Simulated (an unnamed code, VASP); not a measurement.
**Hf16InSi15O64 in two plane-wave programs**

Aim: how closely do two programs agree when they are given the same cell, functional and k mesh? Of the first pair: The structure shown is the start of the unnamed-code relaxation below; VASP solves that cell, so the two are compared at the walk's first step.

Program: the unnamed code. Level of theory: plane waves, with VASP 6.6.1 beside it; PBE0 form with 25 % exact exchange. Results are calculated unless marked as measured.

## 1. Starting point

The cell holds 96 atoms: 16 Hf, 15 Si, 64 O and 1 In. Its edges and angles: a = 11.056 Å, b = 11.056 Å, c = 11.056 Å, α = 106.9°, β = 106.9°, γ = 114.7°. It derives from HfSiO4 (HfSiO4 (I4_1/amd)). Nearest the centre at fractional (0.340, 0.248, 0.407): O36 at 0.05 Å, In96 at 1.83 Å, Hf2 at 2.12 Å, Hf15 at 2.24 Å, O47 at 2.46 Å, O65 at 2.48 Å, O43 at 2.77 Å, O32 at 2.79 Å.

## 2. The unnamed code: relaxation, PBE0 form with 25 % exact exchange

The unnamed code runs on its default PAW (the set named soft_2) files.

The two programs are compared at the cell with which this relaxation starts, whose forces are those of its first step.

The input, input.yaml:

```yaml
crystal:
  lattice:
    - [-6.58202319, 6.58202319, 5.96613392]
    - [6.58202319, -6.58202319, 5.96613392]
    - [6.58202319, 6.58202319, -5.96613392]
  atoms:
    - { symbol: Hf, position: [0.0, 0.0, 0.0] }
    - { symbol: Hf, position: [0.375, 0.125, 0.25] }
    - { symbol: Si, position: [0.125, 0.375, 0.25] }
    - { symbol: Si, position: [0.25, 0.25, 0.0] }
[... 1 atom line left out ...]
    - { symbol: O, position: [0.034063, 0.376458, 0.342396] }
[... 1 atom line left out ...]
    - { symbol: O, position: [0.251458, 0.159063, 0.092396] }
[... 1 atom line left out ...]
    - { symbol: O, position: [0.308333, 0.465937, 0.342396] }
    - { symbol: O, position: [0.123542, 0.465937, 0.157604] }
[... 3 atom lines left out ...]
    - { symbol: Si, position: [0.125, 0.375, 0.75] }
[... 1 atom line left out ...]
    - { symbol: O, position: [0.066667, 0.159063, 0.907604] }
    - { symbol: O, position: [0.034063, 0.376458, 0.842396] }
[... 1 atom line left out ...]
    - { symbol: O, position: [0.251458, 0.159063, 0.592396] }
[... 3 atom lines left out ...]
    - { symbol: O, position: [0.340937, 0.433333, 0.592396] }
[... 1 atom line left out ...]
    - { symbol: Hf, position: [0.375, 0.625, 0.25] }
    - { symbol: Si, position: [0.125, 0.875, 0.25] }
[... 4 atom lines left out ...]
    - { symbol: O, position: [0.251458, 0.659063, 0.092396] }
    - { symbol: O, position: [0.340937, 0.748542, 0.407604] }
    - { symbol: O, position: [0.308333, 0.965937, 0.342396] }
    - { symbol: O, position: [0.123542, 0.965937, 0.157604] }
    - { symbol: O, position: [0.340937, 0.933333, 0.092396] }
    - { symbol: Hf, position: [0.0, 0.5, 0.5] }
    - { symbol: Hf, position: [0.375, 0.625, 0.75] }
    - { symbol: Si, position: [0.125, 0.875, 0.75] }
[... 3 atom lines left out ...]
    - { symbol: O, position: [0.034063, 0.691667, 0.657604] }
[... 1 atom line left out ...]
    - { symbol: O, position: [0.340937, 0.748542, 0.907604] }
    - { symbol: O, position: [0.308333, 0.965937, 0.842396] }
    - { symbol: O, position: [0.123542, 0.965937, 0.657604] }
[... 1 atom line left out ...]
    - { symbol: Hf, position: [0.5, 0.0, 0.0] }
    - { symbol: Hf, position: [0.875, 0.125, 0.25] }
[... 2 atom lines left out ...]
    - { symbol: O, position: [0.566667, 0.159063, 0.407604] }
    - { symbol: O, position: [0.534063, 0.376458, 0.342396] }
    - { symbol: O, position: [0.534063, 0.191667, 0.157604] }
[... 7 atom lines left out ...]
    - { symbol: Si, position: [0.625, 0.375, 0.75] }
    - { symbol: Si, position: [0.75, 0.25, 0.5] }
    - { symbol: O, position: [0.566667, 0.159063, 0.907604] }
    - { symbol: O, position: [0.534063, 0.376458, 0.842396] }
[... 6 atom lines left out ...]
    - { symbol: Hf, position: [0.5, 0.5, 0.0] }
    - { symbol: Hf, position: [0.875, 0.625, 0.25] }
[... 3 atom lines left out ...]
    - { symbol: O, position: [0.534063, 0.876458, 0.342396] }
    - { symbol: O, position: [0.534063, 0.691667, 0.157604] }
    - { symbol: O, position: [0.751458, 0.659063, 0.092396] }
[... 6 atom lines left out ...]
    - { symbol: Si, position: [0.625, 0.875, 0.75] }
[... 2 atom lines left out ...]
    - { symbol: O, position: [0.534063, 0.876458, 0.842396] }
    - { symbol: O, position: [0.534063, 0.691667, 0.657604] }
[... 4 atom lines left out ...]
    - { symbol: O, position: [0.840937, 0.933333, 0.592396] }
  host:
    repeats: [2, 2, 2]
    atoms:
      - { symbol: Hf, position: [0.0, 0.0, 0.0] }
      - { symbol: Hf, position: [0.75, 0.25, 0.5] }
      # ... 10 more atoms of the perfect host
basis:
  ecutwfc: 420
  xc_grid: 2
hamiltonian:
  xc: { preset: pbe0, exx: 0.25 }
kpoints:
  mp_grid: { grid: [1, 1, 1] }
magnetization:
  spin_polarized: true
  initial_magnetization: 1
  spin_locking: { lock_magnetization: hard }
scf:
  occupations: { method: fixed }
  max_iter: 60
output:
  forces: true
  charged_corrections:
    epsilon: [3.92, 3.92, 4.15]
    static_epsilon: [12.02, 12.02, 11.97]
    defect_position: [0.3404, 0.247843, 0.407443]
relax:
  f_tol: 0.03
  max_steps: 45
  random_displacement: { amplitude: 0.04, seed: 9524 }
checkpoint:
  write: "../q0_M1_trap.hrelax.run"
  compress: false
  write_wavefunctions: true
  write_every: 100000
```

On the command line:

```console
dft run input.yaml --threads 32 --pin off --max-ram 131891MiB --backend cuda --events-out ev --progress --plain --runs-dir out
```

Numbers of over 12 decimals in the logs are rounded to 6 here.

What it wrote:

```text
Engine: dft, aarch64-unknown-linux-gnu
Pseudopotentials: kind: paw
Pseudopotential: Hf, paw, valence charge 26, recommended cutoff 420 eV (normal), Hf.paw
Pseudopotential: Si, paw, valence charge 4, recommended cutoff 420 eV (normal), Si.paw
Pseudopotential: O, paw, valence charge 6, recommended cutoff 420 eV (normal), O.paw
Pseudopotential: In, paw, valence charge 13, recommended cutoff 420 eV (normal), In.paw
Functional definition: unnamed
  parameter a_1 = 0.25
  exchange = (1 - a_1)*pbe_x + a_1*exact_x
  correlation = pbe_c
davidson cushion auto → on  (no smearing: the cushion is to keep the highest requested band from converging to the state above it; pin scf.eigensolver.cushion to override)
device memory: the entry about to start is reckoned to put 6.3 GiB on a device that reports 182.5 GiB free
GPU FFT provider: cuFFT
GPU libraries: cuBLAS 13.8.1, cuFFT 12.4.0, cuSOLVER 12.3.2
GPU matrix products: emulated (plane waves: as basis.precision tells), large ones in fixed point in workspaces of 1.00 GiB
Crystal: 96 atoms, lattice volume = 1033.884 Å³
Basis set: ecut = 420 eV, 20191 PW (Γ), exchange–correlation on 150×150×150 points (8 copies of the dense FFT grid, shifted against one another)
Bands: 533, of which v1, the nominal top of the filled ones, is band 437 counted from 1 (436 counted from 0)
Symmetry: 1 space group operations
k-points: 1
Non-local potential: Hf, projectors of the file, l = 0: 3, l = 1: 2, l = 2: 2, l = 3: 3
Non-local potential: Si, projectors of the file, l = 0: 2, l = 1: 2, l = 2: 2
Non-local potential: O, projectors of the file, l = 0: 2, l = 1: 2, l = 2: 1
Non-local potential: In, projectors of the file, l = 0: 2, l = 1: 2, l = 2: 2, l = 3: 2
PAW form: soft (Blöchl's): semilocal exchange-correlation on the pseudo side does not see the compensation charge
PAW frozen core: Hf, regenerated for the run's functional, and the local potential with it (the file was generated under x = pbe(κ = 0.804, μ = 0.219515), c = pbe(β = 0.066725))
PAW frozen core: Si, regenerated for the run's functional, and the local potential with it (the file was generated under x = pbe(κ = 0.804, μ = 0.219515), c = pbe(β = 0.066725))
PAW frozen core: O, regenerated for the run's functional, and the local potential with it (the file was generated under x = pbe(κ = 0.804, μ = 0.219515), c = pbe(β = 0.066725))
PAW frozen core: In, regenerated for the run's functional, and the local potential with it (the file was generated under x = pbe(κ = 0.804, μ = 0.219515), c = pbe(β = 0.066725))
PAW one-centre angular grid: Hf, 590 points (default); XC on 64 Gauss nodes
PAW one-centre angular grid: Si, 110 points (default); XC on 64 Gauss nodes
PAW one-centre angular grid: O, 110 points (default); XC on 64 Gauss nodes
PAW one-centre angular grid: In, 590 points (default); XC on 64 Gauss nodes
Initial density: superposition of atomic densities (chi_scale 0.1, normalization cell, long waves kept (reshape's long-wave potential 0.20 eV rms))
Starting moments: Σ|m| = 1 μB on 1 of 96 sites
Initial wavefunctions: pseudopotential atomic-orbital guess
GPU buffer pool allocated for 421875 grid points (all kernels)
GPU transforms: local potential and band sums: pruned to the plane-wave sphere, on 75×75×75
Functional: x = pbe(κ = 0.804, μ = 0.219515), c = pbe(β = 0.066725), warm-up for x = 0.75 pbe(κ = 0.804, μ = 0.219515) + 0.25 exact, c = pbe(β = 0.066725)
iter 1 solved again at ethr=2.36e-2 eV; its pass at ethr=1.00e-1 eV (dr2=2.06e2 eV) is discarded
SCF iter   1: F=—  HF=-303176.748118 eV  |Δ(HF+E_count)|=         —  Δρ=5.40e-2 (↑5.31e-2 ↓5.40e-2)  dr2=2.07e2  dr2_m=6.24e-1  M=1.000 μB ∫|m|=1.214 μB  Hψ=5647
preconditioner: auto → none  [insulator: Δε(μ)=0.164 eV  Ē_g=15.612 eV  n_scr=344 (ndim 8)  ℏωp=31.5 eV  f_vac=0.000]
SCF iter   2: F=—  HF=-303118.258029 eV  |Δ(HF+E_count)|=    5.85e1  Δρ=2.87e-2 (↑2.80e-2 ↓2.87e-2)  dr2=2.85e1  dr2_m=3.24e-1  M=1.000 μB ∫|m|=1.137 μB  Hψ=2548
SCF iter   3: F=—  HF=-303113.484756 eV  |Δ(HF+E_count)|=    4.77e0  Δρ=2.04e-2 (↑1.63e-2 ↓2.04e-2)  dr2=1.19e1  dr2_m=2.94e-1  M=1.000 μB ∫|m|=1.160 μB  Hψ=2806
SCF iter   4: F=—  HF=-303113.538827 eV  |Δ(HF+E_count)|=   5.41e-2  Δρ=1.25e-2 (↑1.09e-2 ↓1.25e-2)  dr2=4.27e0  dr2_m=1.37e-1  M=1.000 μB ∫|m|=1.134 μB  Hψ=2550
SCF iter   5: F=—  HF=-303113.280515 eV  |Δ(HF+E_count)|=   2.58e-1  Δρ=6.72e-3 (↑5.36e-3 ↓6.72e-3)  dr2=8.25e-1  dr2_m=7.01e-2  M=1.000 μB ∫|m|=1.124 μB  Hψ=2428
SCF iter   6: F=—  HF=-303113.457478 eV  |Δ(HF+E_count)|=   1.77e-1  Δρ=2.94e-3 (↑1.96e-3 ↓2.94e-3)  dr2=8.32e-2  dr2_m=2.24e-2  M=1.000 μB ∫|m|=1.110 μB  Hψ=2591
SCF iter   7: F=—  HF=-303113.570366 eV  |Δ(HF+E_count)|=   1.13e-1  Δρ=5.96e-3 (↑1.75e-3 ↓5.96e-3)  dr2=7.73e-1  dr2_m=5.45e-2  M=1.000 μB ∫|m|=1.094 μB  Hψ=3347  recentre
[...]
SCF iter   3: F=—  HF=-303109.686812 eV  |Δ(HF+E_count)|=   1.11e-4  Δρ=1.06e-4 (↑9.15e-5 ↓1.06e-4)  dr2=2.42e-4  dr2_m=9.49e-6  M=1.000 μB ∫|m|=1.134 μB  Hψ=2382
iter 4 solved again at ethr=1.25e-9 eV; its pass at ethr=2.76e-8 eV (dr2=1.09e-5 eV) is discarded
[...]
SCF 56 stopped early in 5 iterations: F = -303109.686721 eV  dr2 = 1.98e-6
[...]
SCF iter   9: F=-303109.686365 eV  HF=-303109.686365 eV  |Δ(HF+E_count)|=   1.15e-8  Δρ=2.35e-7 (↑2.14e-7 ↓2.35e-7)  dr2=1.80e-9  dr2_m=4.78e-11  M=1.000 μB ∫|m|=1.134 μB sched 1.00e-12)  Hψ=2500
SCF 57 converged in 9 iterations: F = -303109.686365 eV  dr2 = 1.80e-9
  Residual-converged pass: ⟨swp⟩=2.0  Hψ=2144  notcnv=0  max |occ|·‖R‖ = 8.5e-7 eV (tolerance 9.1e-7 eV)  dr2=1.89e-9  dr2_m=4.79e-11  dr2_onsite=1.09e-10  max |Δocc| = 0.0e0
hybrid outer 2: dexx = +7.185e-6 eV, tail = 8.05e-7 eV, Δε = 5.34e-4 eV (about 2.25e-4 eV left of the loop's levels), ΔF = 4.67e-2 eV/Å (tail 5.46e-2)
GPU FFT provider: cuFFT
GPU libraries: cuBLAS 13.8.1, cuFFT 12.4.0, cuSOLVER 12.3.2
GPU matrix products: emulated (plane waves: as basis.precision tells), large ones in fixed point in workspaces of 1.00 GiB
GPU buffer pool allocated for 421875 grid points (all kernels)
GPU transforms: local potential and band sums: pruned to the plane-wave sphere, on 75×75×75
Exchange kernel: α = 0.2500, full range, Wigner–Seitz truncation, v(0) = 3544.5947 eV·Å³, q-mesh 1×1×1, nearest image of the exchange supercell L = 11.06 Å, pair-density grid 45×45×45, without the augmentation charges, whose exchange is taken in its separable form (sized by the pseudopotential files, 64×64×64 at the most), smooth part of the exact exchange by density-matrix convolution of real orbitals (pair densitie
Frozen-core exchange: fock
SCF iter   1: F=—  HF=-303109.686365 eV  |Δ(HF+E_count)|=         —  Δρ=6.11e-7 (↑5.29e-7 ↓6.11e-7)  dr2=1.39e-8  dr2_m=1.56e-10  M=1.000 μB ∫|m|=1.134 μB  Hψ=2453
SCF iter   2: F=—  HF=-303109.686365 eV  |Δ(HF+E_count)|=   3.61e-9  Δρ=4.81e-7 (↑3.37e-7 ↓4.81e-7)  dr2=4.92e-9  dr2_m=2.17e-10  M=1.000 μB ∫|m|=1.134 μB sched 1.37e-12)  Hψ=2386
SCF iter   3: F=—  HF=-303109.686365 eV  |Δ(HF+E_count)|=   1.57e-9  Δρ=3.09e-7 (↑9.07e-8 ↓3.09e-7)  dr2=6.06e-10  dr2_m=2.18e-10  M=1.000 μB ∫|m|=1.134 μB sched 1.00e-12)  Hψ=2398
SCF iter   4: F=-303109.686365 eV  HF=-303109.686365 eV  |Δ(HF+E_count)|=  1.16e-10  Δρ=2.22e-7 (↑4.20e-8 ↓2.22e-7)  dr2=1.71e-10  dr2_m=1.35e-10  M=1.000 μB ∫|m|=1.134 μB sched 1.00e-12)  Hψ=2397
SCF 58 converged in 4 iterations: F = -303109.686365 eV  dr2 = 1.71e-10
  Residual-converged pass: ⟨swp⟩=3.0  Hψ=2177  notcnv=0  max |occ|·‖R‖ = 4.2e-7 eV (tolerance 4.7e-7 eV)  dr2=1.76e-10  dr2_m=1.36e-10  dr2_onsite=4.24e-11  max |Δocc| = 0.0e0
hybrid outer 3: dexx = +7.514e-9 eV, tail = 3.73e-9 eV, Δε = 1.43e-5 eV (about 9.44e-6 eV left of the loop's levels), ΔF = 3.07e-3 eV/Å (tail 2.80e-3)
this state was not tested for a lower state beside it, because the functional holds exact exchange (a hybrid, or Hartree-Fock), whose exchange loop this test does not read (fock_operator); the stability check (scf.self_checks: high) cannot read this state: a pseudopotential is PAW: the check reads norm-conserving sets alone
relax step  14: F+E_penalty+E_count = -303109.68636494 eV  Δ(F+E_penalty+E_count) = -5.434e-4 eV  max|allowed force component| = 1.288e-2 eV/Å  Δτ_max = 0.0049 Å  (18 SCF iters, accepted)
hybrid SCF converged: 3 outer / 18 inner (+0 warm-up), last move |dexx| = 7.51e-9 eV, tail = 3.73e-9 eV
Magnetization: 1.0000 μB (437.0000 up, 436.0000 down)
Absolute magnetization: 1.1374 μB (∫|ρ↑−ρ↓|, with the PAW one-centre terms)
Spin contamination: 0.0045 ħ² per cell (⟨S²⟩ above its minimum at these occupations)
Per-site moments (μB) at R_I (Å): [(-9.199318537060812e-5, 0.866181), (-0.00422634, 0.850206), (-0.000124378, 0.665281), (-1.0593246052365425e-5, 0.665359), (0.00564121, 0.792646), (0.000122886, 0.668152), (0.000634778, 0.665281), (0.00852812, 0.669596), (0.790293, 0.8
Free energy (F): -303109.686365 eV
Frozen-core exchange: fock
Harris-Foulkes:  -303109.686365 eV  (|F-HF|=2.33e-10)
Internal energy: -303109.686365 eV  (E = F + TS)
E sigma→0 (E₀):  -303109.686365 eV
Fermi energy:    8.593231 (↑ 8.590491, ↓ 8.593231) eV
--- Per-component energies (eV) ---
  E_band       = -4012.906670
  E_kinetic    = 19017.803538
  E_local      = -128030.933795  (includes V_loc(G=0)·N_el)
  E_nonlocal   = -16373.187614
  E_hartree    = 57234.362777
  E_xc         = -8154.983009
  E_vxc        = -8580.395655  (∫ρ·V_xc dr)
  E_exx        = -3603.925081  (= α·E_x^exact, valence–valence)
  E_paw        = -131441.727736  (= ΣΔE_a)
  E_vpaw       = 22692.771526  (= ΣTr[D̂ρ^β])
  E_aug_tail   = 0.159939  (compensation charges beyond the density's cutoff)
  E_ewald      = -91773.104557
  E_core_change = 15.849173  (= ΣΔE_core)
  E_smearing   = -0.000000  (= −TS)
  E_closure    = 0.000000  (closes the sum)
  Σ components = -303109.686365   (vs F -303109.686365, Δ=0.00e0)
--- Forces (eV/Å), atoms counted from 1 ---
  atom   1  Hf    -0.00235844     0.00211070     0.00228292
  atom   2  Hf    -0.00129476    -0.00031174    -0.00266909
  atom   3  Si     0.00612905     0.00665126    -0.00375841
  atom   4  Si     0.00237661     0.00834946    -0.00206274
  atom   5  O     -0.00574546    -0.00823499    -0.01117090
  atom   6  O     -0.00035442    -0.00014155     0.00305927
  [... 90 more lines of this table ...]
  max |Σ_I F_I| component: 1.55e-4 eV/Å
--- Band table (eV) ---
  k-point 0 ↑: bands = ["-54.4883", "-54.4345", "-54.4011", "-54.3979", "-54.3921", "-54.3843", "-54.3833", "-54.3806", "-54.3656", "-54.3632", "-54.3256", "-54.2049", "-54.1968", "-54.0834", "-54.076
  k-point 0 ↓: bands = ["-54.4949", "-54.4345", "-54.4010", "-54.3979", "-54.3917", "-54.3839", "-54.3833", "-54.3806", "-54.3657", "-54.3634", "-54.3256", "-54.2057", "-54.2025", "-54.0835", "-54.076
  guard bands above this table: 49 of the run's 533 bands. The solve was not asked for them (output.publish_guard_bands: true or output.eigenvalues: true publishes all)
--- Relaxed structure (14 steps of the walk, 14 accepted, 0 SCFs on fresh bases) ---
  F+E_penalty+E_count = -303109.68636494 eV   max|allowed force component| = 1.288e-2 eV/Å
  atoms:
    - { symbol: Hf, position: [-0.0002931, -0.000165875, 0.000584403] }
    - { symbol: Hf, position: [0.377377, 0.122053, 0.244572] }
    - { symbol: Si, position: [0.125434, 0.372014, 0.250478] }
    - { symbol: Si, position: [0.250838, 0.249074, 1.5660835099945382e-6] }
    - { symbol: O, position: [0.032458, 0.123188, 0.387638] }
    - { symbol: O, position: [0.041048, 0.374676, 0.347979] }
  [... 90 more lines of this table ...]
```

Wall time 2.7 min (1 × NVIDIA GB200 with 32 threads of Arm Neoverse V2, shared host).

[end of part 1 of 2]

[Lines on the potential files, build, host, timing and source positions are cut from VASP's logs without a mark.]

[Logs are printed without paths, hosts, clocks, repeated set-up lines and the standing remarks that a program may print on its own settings, such as how far it seeks lower states.]

[Hosts, paths, dates, database ids (printed as entryN), source tags and the programs' standing remarks are cut or masked in the printed files.]

[VASP runs that did not converge can be left out without a line of their own.]
